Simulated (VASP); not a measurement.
# Ta2Se (P4/nmm) in VASP: further runs, part 2 of 2

VASP 6.6.1. Earlier steps stand in the parts before.

### Step 3. Single point, r2SCAN+rVV10

This run uses another cell than the first one, of 18.67 Å³/atom.

The input, POSCAR:

```
Ta2Se
1.0
    3.3750000000      0.0000000000      0.0000000000
    0.0000000000      3.3750000000      0.0000000000
    0.0000000000      0.0000000000      9.8320000000
Ta Se
4 2
Direct
    0.5000000000      0.0000000000      0.7553000000
    0.0000000000      0.5000000000      0.2447000000
    0.5000000000      0.0000000000      0.0776000000
    0.0000000000      0.5000000000      0.9224000000
    0.5000000000      0.0000000000      0.3665000000
    0.0000000000      0.5000000000      0.6335000000
```

The input, INCAR.step1:

```
PREC = Accurate ; ENCUT = 520
ISMEAR = 0 ; SIGMA = 0.1
LREAL = False ; LASPH = True
NELM = 100 ; NBANDS = 37
GGA = PE ; ALGO = Normal
EDIFF = 1E-4 ; LWAVE = True
LCHARG = False
```

The input, INCAR.step2:

```
PREC = Accurate ; ENCUT = 520
EDIFF = 1E-7 ; ISMEAR = 0
SIGMA = 0.1 ; LREAL = False
LASPH = True ; NELM = 100
ALGO = Normal ; ISIF = 2
LWAVE = False ; LCHARG = False
METAGGA = R2SCAN ; LMIXTAU = True
LUSE_VDW = True ; IVDW_NL = 2
BPARAM = 11.95 ; CPARAM = 0.0093
NBANDS = 37 ; ISTART = 1
```

The input, KPOINTS:

```
regular mesh
0
Gamma
  6 6 2
```

Potentials or basis: VASP PAW PBE potentials, release 64 (Ta_pv, Se).

Run with:

```
> cat potpaw_PBE.64/Ta_pv/POTCAR potpaw_PBE.64/Se/POTCAR > POTCAR
> cp INCAR.step1 INCAR
> mpirun -np 1 vasp_std > vasp.out
> cp INCAR.step2 INCAR
> mpirun -np 1 vasp_std > vasp.out
```

OUTCAR:

```text
PREC = Accurate
   ENCUT = 520
   EDIFF = 1E-7
   ISMEAR = 0
   LREAL = False
   LASPH = True
   NELM = 100
   ISIF = 2
   METAGGA = R2SCAN
   IVDW_NL = 2
   BPARAM = 11.95
   ISTART = 1

 ion  position               nearest neighbor table
   1  0.500  0.000  0.755-   6 2.67   6 2.67   6 2.67   6 2.67   4 2.90   4 2.90   4 2.90   4 2.90
                             3 3.17
   2  0.000  0.500  0.245-   5 2.67   5 2.67   5 2.67   5 2.67   3 2.90   3 2.90   3 2.90   3 2.90
                             4 3.17
   3  0.500  0.000  0.078-   4 2.83   4 2.83   4 2.83   4 2.83   5 2.84   2 2.90   2 2.90   2 2.90
                             2 2.90   1 3.17
   4  0.000  0.500  0.922-   3 2.83   3 2.83   3 2.83   3 2.83   6 2.84   1 2.90   1 2.90   1 2.90
                             1 2.90   2 3.17
   5  0.500  0.000  0.367-   2 2.67   2 2.67   2 2.67   2 2.67   3 2.84
   6  0.000  0.500  0.633-   1 2.67   1 2.67   1 2.67   1 2.67   4 2.84

  LATTYP: Found a simple tetragonal cell.
 ALAT       =     3.3750000000
 C/A-ratio  =     2.9131851852

  Lattice vectors:

 A1 = (   3.3750000000,   0.0000000000,   0.0000000000)
 A2 = (   0.0000000000,   3.3750000000,   0.0000000000)
[... 187 lines left out ...]
 cond. band min:       6.4431814936   @ k =   0.1667   0.1667   0.0000
 fundamental gap:      0.0737482077
 Fermi energy:         6.3921886404

 k-point     1 :       0.0000    0.0000    0.0000
  band No.  band energies     occupation
      1     -29.9253      2.00000
      2     -29.9253      2.00000
      3     -29.9081      2.00000
      4     -29.9081      2.00000
      5     -29.8633      2.00000
      6     -29.8177      2.00000
[... 789 lines left out ...]
     36       9.9005      0.00000
     37      10.4040      0.00000

------------------------ aborting loop because EDIFF is reached ----------------------------------------

  FORCE on cell =-STRESS in cart. coord.  units (eV):
  Direction    XX          YY          ZZ          XY          YZ          ZX
  --------------------------------------------------------------------------------------
  -------------------------------------------------------------------------------------
  Total        0.2824270      0.2824270     -0.0395556      0.0000000      0.0000000     -0.0000000
  in kB        4.0404274      4.0404274     -0.5658864      0.0000000      0.0000000     -0.0000000
  external PRESSURE =       2.5049895 kB  Pullay stress =       0.0000000 kB

 VOLUME and BASIS-vectors are now :
 -----------------------------------------------------------------------------
  energy-cutoff  :      520.00
  volume of cell :      111.99
      direct lattice vectors                 reciprocal lattice vectors
     3.375000000  0.000000000  0.000000000     0.296296296  0.000000000  0.000000000
     0.000000000  3.375000000  0.000000000     0.000000000  0.296296296  0.000000000
     0.000000000  0.000000000  9.832000000     0.000000000  0.000000000  0.101708706

 POSITION                                       TOTAL-FORCE (eV/Angst)
 -----------------------------------------------------------------------------------
      1.68750      0.00000      7.42611         0.000000     -0.000000      0.187222
      0.00000      1.68750      2.40589         0.000000      0.000000     -0.187222
      1.68750      0.00000      0.76296        -0.000000      0.000000     -0.039866
      0.00000      1.68750      9.06904         0.000000     -0.000000      0.039866
      1.68750      0.00000      3.60343         0.000000     -0.000000     -0.062570
      0.00000      1.68750      6.22857         0.000000     -0.000000      0.062570
 -----------------------------------------------------------------------------------
    total drift:                                0.000000      0.000000      0.000000

  FREE ENERGIE OF THE ION-ELECTRON SYSTEM (eV)
  ---------------------------------------------------
  free  energy   TOTEN  =      -225.1027813869 eV

  energy  without entropy=     -225.0917838141  energy(sigma->0) =     -225.09728260
```

Run time: 13 min. Hardware: 1 thread of Intel Xeon Platinum 8175M at 2.50GHz (Skylake/Cascade Lake), shared host; peak memory 0.51 GiB.

What came out:

| Quantity | Value |
| --- | --- |
| Free energy | -225.1028 eV |
| Pressure | 0.3 GPa |
| Largest force | 0.187 eV/Å |
| Band gap on the k mesh | zero (bands 28 and 29 overlap by 0.29 eV) |

Forces in eV/Å, atoms in the order of the input:
```
Ta   0.000  0.000  0.187
Ta   0.000  0.000 -0.187
Ta   0.000  0.000 -0.040
Ta   0.000  0.000  0.040
Se   0.000  0.000 -0.063
Se   0.000  0.000  0.063
```

Caveat: the PAW data sets were made with another functional, which shifts forces and pressure a little; spin-orbit coupling is left out, which moves the levels of the heavy elements.

The gap in the log of VASP goes by the Fermi energy; the results here count the filled bands.